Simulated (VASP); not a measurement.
# KCeS2: structure and properties in VASP, part 7 of 11

What structure and properties does PBEsol + U give KCeS2, and how near are they to the measured ones? The start is a computed cell from the Materials Project.

VASP 6.6.1, plane waves and PAW; the level of theory is named at each step.

Still holding for the runs below: The cell holds one magnetic atom, so no antiferromagnetic order fits into it. Experiment finds antiferromagnetic order in this phase (below 0.38 K, arxiv:2005.06300), so this ferromagnetic run describes another state. DFT+U on an f shell has many metastable occupations, and no search among them was made.

So far, gap on the k-mesh (eV): step 2 (magnetic order: ferromagnetic) 2.29; step 6 (relaxing cell and atoms (PBEsol + U)) 2.29.

### Step 10. Total and projected DOS (PBEsol + U)

Level of this step: PBEsol, DFT+U (Ce f 6 eV), spin-polarised from a ferromagnetic start; plane waves and PAW (K_sv, Ce, S) (VASP).

A density of states needs more k-points than a total energy; ISMEAR = -5 takes tetrahedra, and LORBIT projects the states on the PAW spheres. The mesh is finer than in the run before.

Input file INCAR:

```
SYSTEM = KCeS2
PREC = Accurate
ENCUT = 400
EDIFF = 1E-06
NELM = 150
ISMEAR = -5
SIGMA = 0.05
LREAL = .FALSE.
ALGO = Normal
GGA = PS
NBANDS = 33
ISPIN = 2
MAGMOM = -0 0.992 -0.01 -0.01
LDAU = .TRUE.
LDAUTYPE = 2
LDAUL = -1 3 -1
LDAUU = 0 6 0
LDAUJ = 0 0 0
LDAUPRINT = 1
LASPH = .TRUE.
LMAXMIX = 6
AMIX = 0.2
BMIX = 1E-04
AMIX_MAG = 0.8
BMIX_MAG = 1E-04
LORBIT = 11
LWAVE = .FALSE.
LCHARG = .FALSE.
KPAR = 8
NEDOS = 2001
```

Input file POSCAR:

```
KCeS2
1.0
    2.1041055605      1.2148059118      7.2583261421
   -2.1041055605      1.2148059118      7.2583261421
    0.0000000000     -2.4296118235      7.2583261421
K Ce S
1 1 2
Direct
    0.5000000000      0.5000000000      0.5000000000
    0.0000000000      0.0000000000      0.0000000000
    0.2629669045      0.2629669045      0.2629669045
    0.7370330955      0.7370330955      0.7370330955
```

Input file KPOINTS:

```
Automatic mesh
0
Gamma
11 11 11
0 0 0
```

The projector-augmented-wave data sets are K_sv, Ce and S (PBE family, release 64).

On the command line:

```bash
$ mpirun -np 8 vasp_std
```

The program printed:

```text
[... set-up lines as in an earlier step ...]
 entering main loop
       N       E                     dE             d eps       ncg     rms          rms(c)
DAV:   1     0.283307418280E+03    0.28331E+03   -0.10707E+04 19280   0.807E+02
DAV:   2     0.144792766036E+02   -0.26883E+03   -0.23116E+03 21524   0.223E+02
DAV:   3    -0.209130911996E+02   -0.35392E+02   -0.34672E+02 24686   0.881E+01
DAV:   4    -0.229987682228E+02   -0.20857E+01   -0.20770E+01 29932   0.174E+01
DAV:   5    -0.231049928613E+02   -0.10622E+00   -0.10611E+00 31750   0.365E+00    0.113E+01
DAV:   6    -0.209242105768E+02    0.21808E+01   -0.32787E+00 26655   0.900E+00    0.674E+00
DAV:   7    -0.210445133642E+02   -0.12030E+00   -0.13393E+00 31737   0.371E+00    0.655E+00
DAV:   8    -0.217448705672E+02   -0.70036E+00   -0.47726E+00 28744   0.491E+00    0.589E+00
DAV:   9    -0.224800588867E+02   -0.73519E+00   -0.47797E-01 29344   0.319E+00    0.422E+00
DAV:  10    -0.225465106509E+02   -0.66452E-01   -0.43117E-01 27810   0.425E+00    0.218E+00
DAV:  11    -0.228723639422E+02   -0.32585E+00   -0.11396E-01 32349   0.274E+00    0.102E+00
DAV:  12    -0.228815276186E+02   -0.91637E-02   -0.11291E-02 27007   0.792E-01    0.623E-01
DAV:  13    -0.228770914739E+02    0.44361E-02   -0.26626E-02 25768   0.947E-01    0.217E-01
DAV:  14    -0.228784458927E+02   -0.13544E-02   -0.19321E-03 29291   0.199E-01    0.161E-01
DAV:  15    -0.228803340469E+02   -0.18882E-02   -0.63890E-04 27383   0.167E-01    0.102E-01
DAV:  16    -0.228812319223E+02   -0.89788E-03   -0.58168E-04 28984   0.189E-01    0.442E-02
DAV:  17    -0.228814272389E+02   -0.19532E-03   -0.16060E-04 30522   0.718E-02    0.274E-02
DAV:  18    -0.228814946792E+02   -0.67440E-04   -0.23582E-05 31141   0.429E-02    0.240E-02
DAV:  19    -0.228815516968E+02   -0.57018E-04   -0.14092E-05 28181   0.353E-02    0.215E-02
DAV:  20    -0.228817005530E+02   -0.14886E-03   -0.13360E-04 28333   0.152E-01    0.144E-02
DAV:  21    -0.228817355705E+02   -0.35018E-04   -0.78314E-05 29118   0.858E-02    0.111E-02
DAV:  22    -0.228817515144E+02   -0.15944E-04   -0.15681E-05 22659   0.200E-02    0.539E-03
DAV:  23    -0.228817556530E+02   -0.41386E-05   -0.28405E-06 26609   0.216E-02    0.268E-03
DAV:  24    -0.228817565112E+02   -0.85820E-06   -0.14259E-06 17746   0.559E-03
   1 F= -.22881757E+02 E0= -.22881757E+02  d E =0.000000E+00  mag=     1.0000
```

Run time: 18 min. Hardware: 8 MPI ranks of Intel Xeon Platinum 8259CL at 2.50GHz (Skylake/Cascade Lake), shared host; peak memory 7.1 GiB.

Parts of OUTCAR (step 10):

```text
   k-points           NKPTS =    146   k-points in BZ     NKDIM =    146   number of bands    NBANDS=     33

   NELECT =      33.0000    total number of electrons

atom =   2  type =  2  l = 3

 onsite density matrix

spin component  1

  0.4320  0.0000  0.0000  0.4774 -0.0000  0.0000  0.0000
  0.0000  0.0119  0.0000 -0.0000  0.0029  0.0000 -0.0000
  0.0000  0.0000  0.0048  0.0000  0.0000  0.0029  0.0000
  0.4774 -0.0000  0.0000  0.5701 -0.0000  0.0000 -0.0000
 -0.0000  0.0029  0.0000 -0.0000  0.0048 -0.0000  0.0000
  0.0000  0.0000  0.0029  0.0000 -0.0000  0.0119  0.0000
  0.0000 -0.0000  0.0000 -0.0000  0.0000  0.0000  0.0047

spin component  2

  0.0095  0.0000 -0.0000 -0.0077 -0.0000  0.0000  0.0000
  0.0000  0.0103  0.0000 -0.0000  0.0024 -0.0000 -0.0000
 -0.0000  0.0000  0.0043  0.0000  0.0000  0.0024  0.0000
 -0.0077 -0.0000  0.0000  0.0065 -0.0000  0.0000 -0.0000
 -0.0000  0.0024  0.0000 -0.0000  0.0043 -0.0000  0.0000
  0.0000 -0.0000  0.0024  0.0000 -0.0000  0.0103  0.0000
  0.0000 -0.0000  0.0000 -0.0000  0.0000  0.0000  0.0044

 occupancies and eigenvectors

  o =  0.0002  v =  0.0000  0.0000  0.0000  0.0000  0.0000  0.0000  0.0000 -0.6352  0.0000 -0.0000 -0.7724 -0.0000  0.0000  0.0000      0.0000  0.0000  0.0000  0.0000  0.0000  0.0000  0.0000  0.0000  0.0000  0.0000  0.0000  0.0000  0.0000  0.0000
  o =  0.0035  v =  0.0000  0.0000  0.0000  0.0000  0.0000  0.0000  0.0000 -0.0000 -0.3343 -0.0000 -0.0000  0.9425  0.0000 -0.0000      0.0000  0.0000  0.0000  0.0000  0.0000  0.0000  0.0000  0.0000  0.0000  0.0000  0.0000  0.0000  0.0000  0.0000
  o =  0.0035  v =  0.0000  0.0000  0.0000  0.0000  0.0000  0.0000  0.0000 -0.0000 -0.0000  0.9425 -0.0000  0.0000 -0.3343 -0.0000      0.0000  0.0000  0.0000  0.0000  0.0000  0.0000  0.0000  0.0000  0.0000  0.0000  0.0000  0.0000  0.0000  0.0000
  o =  0.0037  v = -0.0000  0.3365  0.0000 -0.0000 -0.9417 -0.0000  0.0000  0.0000  0.0000  0.0000  0.0000  0.0000  0.0000  0.0000      0.0000  0.0000  0.0000  0.0000  0.0000  0.0000  0.0000  0.0000  0.0000  0.0000  0.0000  0.0000  0.0000  0.0000
  o =  0.0037  v =  0.0000  0.0000 -0.9417  0.0000 -0.0000  0.3365  0.0000  0.0000  0.0000  0.0000  0.0000  0.0000  0.0000  0.0000      0.0000  0.0000  0.0000  0.0000  0.0000  0.0000  0.0000  0.0000  0.0000  0.0000  0.0000  0.0000  0.0000  0.0000
  o =  0.0044  v =  0.0000  0.0000  0.0000  0.0000  0.0000  0.0000  0.0000 -0.0000 -0.0000  0.0000 -0.0000  0.0000 -0.0000  1.0000      0.0000  0.0000  0.0000  0.0000  0.0000  0.0000  0.0000  0.0000  0.0000  0.0000  0.0000  0.0000  0.0000  0.0000
  o =  0.0047  v = -0.0000 -0.0000  0.0000  0.0000  0.0000 -0.0000  1.0000  0.0000  0.0000  0.0000  0.0000  0.0000  0.0000  0.0000      0.0000  0.0000  0.0000  0.0000  0.0000  0.0000  0.0000  0.0000  0.0000  0.0000  0.0000  0.0000  0.0000  0.0000
  o =  0.0111  v =  0.0000  0.0000  0.0000  0.0000  0.0000  0.0000  0.0000 -0.0000 -0.0000 -0.3343 -0.0000 -0.0000 -0.9425 -0.0000      0.0000  0.0000  0.0000  0.0000  0.0000  0.0000  0.0000  0.0000  0.0000  0.0000  0.0000  0.0000  0.0000  0.0000
  o =  0.0111  v =  0.0000  0.0000  0.0000  0.0000  0.0000  0.0000  0.0000  0.0000  0.9425 -0.0000  0.0000  0.3343 -0.0000 -0.0000      0.0000  0.0000  0.0000  0.0000  0.0000  0.0000  0.0000  0.0000  0.0000  0.0000  0.0000  0.0000  0.0000  0.0000
  o =  0.0130  v = -0.0000 -0.0001 -0.3365  0.0000 -0.0000 -0.9417  0.0000  0.0000  0.0000  0.0000  0.0000  0.0000  0.0000  0.0000      0.0000  0.0000  0.0000  0.0000  0.0000  0.0000  0.0000  0.0000  0.0000  0.0000  0.0000  0.0000  0.0000  0.0000
  o =  0.0130  v = -0.0000  0.9417 -0.0000  0.0000  0.3365 -0.0001 -0.0000  0.0000  0.0000  0.0000  0.0000  0.0000  0.0000  0.0000      0.0000  0.0000  0.0000  0.0000  0.0000  0.0000  0.0000  0.0000  0.0000  0.0000  0.0000  0.0000  0.0000  0.0000
  o =  0.0158  v =  0.0000  0.0000  0.0000  0.0000  0.0000  0.0000  0.0000 -0.7724  0.0000  0.0000  0.6352  0.0000  0.0000  0.0000      0.0000  0.0000  0.0000  0.0000  0.0000  0.0000  0.0000  0.0000  0.0000  0.0000  0.0000  0.0000  0.0000  0.0000
  o =  0.0187  v = -0.7560  0.0000  0.0000  0.6546 -0.0000  0.0000  0.0000  0.0000  0.0000  0.0000  0.0000  0.0000  0.0000  0.0000      0.0000  0.0000  0.0000  0.0000  0.0000  0.0000  0.0000  0.0000  0.0000  0.0000  0.0000  0.0000  0.0000  0.0000
  o =  0.9834  v = -0.6546 -0.0000 -0.0000 -0.7560  0.0000 -0.0000 -0.0000  0.0000  0.0000  0.0000  0.0000  0.0000  0.0000  0.0000      0.0000  0.0000  0.0000  0.0000  0.0000  0.0000  0.0000  0.0000  0.0000  0.0000  0.0000  0.0000  0.0000  0.0000

 E-fermi :   2.3245

 spin component 1
 k-point     1 :       0.0000    0.0000    0.0000
  band No.  band energies     occupation
    ...
     13       0.7215      1.00000
     14       1.2604      1.00000
     15       2.1032      1.00000
     16       2.2950      1.00000
     17       2.2950      1.00000
     18       5.7275      0.00000
     19       5.7275      0.00000
     20       6.2147      0.00000
     21       6.2509      0.00000
     22       7.3649      0.00000
    ...

 k-point     2 :       0.0909    0.0000   -0.0000
  band No.  band energies     occupation
    ...
     13       0.7611      1.00000
     14       1.2740      1.00000
     15       2.0094      1.00000
     16       2.1296      1.00000
     17       2.2223      1.00000
     18       5.6701      0.00000
     19       5.8665      0.00000
     20       6.2775      0.00000
     21       6.5038      0.00000
     22       7.1629      0.00000
    ...

  Total        0.0174133      0.0174133     -0.0002332      0.0000000     -0.0000000      0.0000000
  in kB        0.2506273      0.2506273     -0.0033570      0.0000000     -0.0000000      0.0000000
  external PRESSURE =       0.1659658 kB  Pullay stress =       0.0000000 kB

 POSITION                                       TOTAL-FORCE (eV/Angst)
 -----------------------------------------------------------------------------------
      0.00000      0.00000     10.88749        -0.000000     -0.000000      0.000000
      0.00000      0.00000      0.00000         0.000000     -0.000000      0.000000
      0.00000      0.00000      5.72610        -0.000000      0.000000      0.000198
      0.00000      0.00000     16.04888        -0.000000     -0.000000     -0.000198
 -----------------------------------------------------------------------------------
    total drift:                               -0.000000     -0.000000     -0.000000

  FREE ENERGIE OF THE ION-ELECTRON SYSTEM (eV)
  ---------------------------------------------------
  free  energy   TOTEN  =       -22.8817565112 eV

  energy  without entropy=      -22.8817565112  energy(sigma->0) =      -22.88175651

[... 7 parts as in an earlier step ...]

[... 15 further parts left out ...]
```

This step gave:

```yaml
irreducible_k_points: 146
fermi_energy: 2.325 eV
pressure: 0.01660 GPa
conduction_bottom_at_k: -0.4545, -0.4545, 0.09091
least_direct_gap_on_the_k_mesh_within_one_spin: 2.610 eV
gap_on_the_k_mesh: 2.260 eV
```

The density of states has structure finer than the step of the table below, so its rows give means over 0.5 eV, whole bins alone (the curve runs from -12.0 to 5.14 eV). Peaks (eV: height): total up -1.38: 4.39, -0.91: 7.65, 4.66: 6.14, 5.04: 12.8; total down -9.98: 4.00, -1.38: 4.32, -1.10: 3.93, -0.44: 4.41; Ce f up -1.00: 5.38, 4.76: 4.55, 5.04: 10.3; S p up -1.67: 1.43, -1.38: 1.73, -1.10: 2.09, -0.44: 1.96.

States under -12.0 eV and over 5.1 eV are left out. Table of density of states by energy, zero at the valence-band top; means over each step; 7 of 15 lines; values in states/eV/cell:

| energy (eV) | total up | total down | Ce f up | Ce f down | S p up | S p down | Ce d up |
| --- | --- | --- | --- | --- | --- | --- | --- |
| -11.5 | 0 | 0 | 0 | 0 | 0 | 0 | 0 |
| -11.0 | 0.0126 | 0.0121 | 0 | 0 | 8.1e-6 | 8.1e-6 | 8.1e-6 |
| -10.5 | 1.69 | 1.67 | 8.8e-4 | 7.7e-4 | 0.00161 | 0.00161 | 0.0209 |
| -10.0 | 2.27 | 2.29 | 0.00418 | 0.00366 | 0.00102 | 0.00112 | 0.0128 |
| -9.5 | 0.0231 | 0.0412 | 5.3e-5 | 8.5e-5 | 0 | 5.3e-6 | 2.1e-5 |
| -9.0 | 0 | 0 | 0 | 0 | 0 | 0 | 0 |
| -8.5 | 0 | 0 | 0 | 0 | 0 | 0 | 0 |
| -8.0 | 0 | 0 | 0 | 0 | 0 | 0 | 0 |
| -7.5 | 0 | 0 | 0 | 0 | 0 | 0 | 0 |
| -7.0 | 0 | 0 | 0 | 0 | 0 | 0 | 0 |
| -6.5 | 0 | 0 | 0 | 0 | 0 | 0 | 0 |
| -6.0 | 0 | 0 | 0 | 0 | 0 | 0 | 0 |
| -5.5 | 0 | 0 | 0 | 0 | 0 | 0 | 0 |
| -5.0 | 0 | 0 | 0 | 0 | 0 | 0 | 0 |
| -4.5 | 0 | 0 | 0 | 0 | 0 | 0 | 0 |
| -4.0 | 0 | 0 | 0 | 0 | 0 | 0 | 0 |
| -3.5 | 0 | 0 | 0 | 0 | 0 | 0 | 0 |
| -3.0 | 0 | 0 | 0 | 0 | 0 | 0 | 0 |
| -2.5 | 0.405 | 0.331 | 6.2e-4 | 2.8e-4 | 0.128 | 0.106 | 0.0199 |
| -2.0 | 1.90 | 1.90 | 0.00774 | 0.00384 | 0.647 | 0.653 | 0.107 |
| -1.5 | 3.46 | 3.49 | 0.0240 | 0.00726 | 1.31 | 1.34 | 0.327 |
| -1.0 | 4.65 | 2.65 | 2.00 | 0.0152 | 1.07 | 1.07 | 0.129 |
| -0.5 | 3.05 | 3.03 | 0.0765 | 0.0505 | 1.38 | 1.39 | 0.0432 |
| 0.0 | 0.545 | 0.609 | 0.0175 | 0.0160 | 0.265 | 0.298 | 0.00363 |
| 0.5 | 0 | 0 | 0 | 0 | 0 | 0 | 0 |
| 1.0 | 0 | 0 | 0 | 0 | 0 | 0 | 0 |
| 1.5 | 0 | 0 | 0 | 0 | 0 | 0 | 0 |
| 2.0 | 0.00333 | 0 | 1.7e-5 | 0 | 1.6e-4 | 0 | 0.00102 |
| 2.5 | 0.381 | 0.212 | 0.00546 | 0.00198 | 0.0222 | 0.0109 | 0.122 |
| 3.0 | 1.13 | 0.926 | 0.0421 | 0.0230 | 0.0693 | 0.0559 | 0.390 |
| 3.5 | 1.05 | 1.01 | 0.0766 | 0.0456 | 0.0510 | 0.0543 | 0.405 |
| 4.0 | 1.53 | 1.27 | 0.324 | 0.127 | 0.0789 | 0.0680 | 0.463 |
| 4.5 | 3.19 | 1.63 | 1.83 | 0.349 | 0.0539 | 0.0680 | 0.383 |

The gap on this mesh is 2.26 eV. In the top eV of the valence band the largest shares in the PAW spheres are S p 41 % and Ce f 10 %. The rest lies in smaller channels or between the spheres.

(Part 7 of 11 ends here.)

[Lines on the potential files, build, host, timing and source positions are cut from VASP's logs without a mark.]

[Logs are printed without paths, hosts, clocks, repeated set-up lines and the standing remarks that a program may print on its own settings, such as how far it seeks lower states.]

[Hosts, paths, dates, database ids (printed as entryN), source tags and the programs' standing remarks are cut or masked in the printed files.]

[A measured line is paired with the nearest computed mode of its activity, which favours agreement.]

[In band tables of VASP the shares of atoms and orbitals are scaled to a sum of 1 inside the atoms' spheres.]
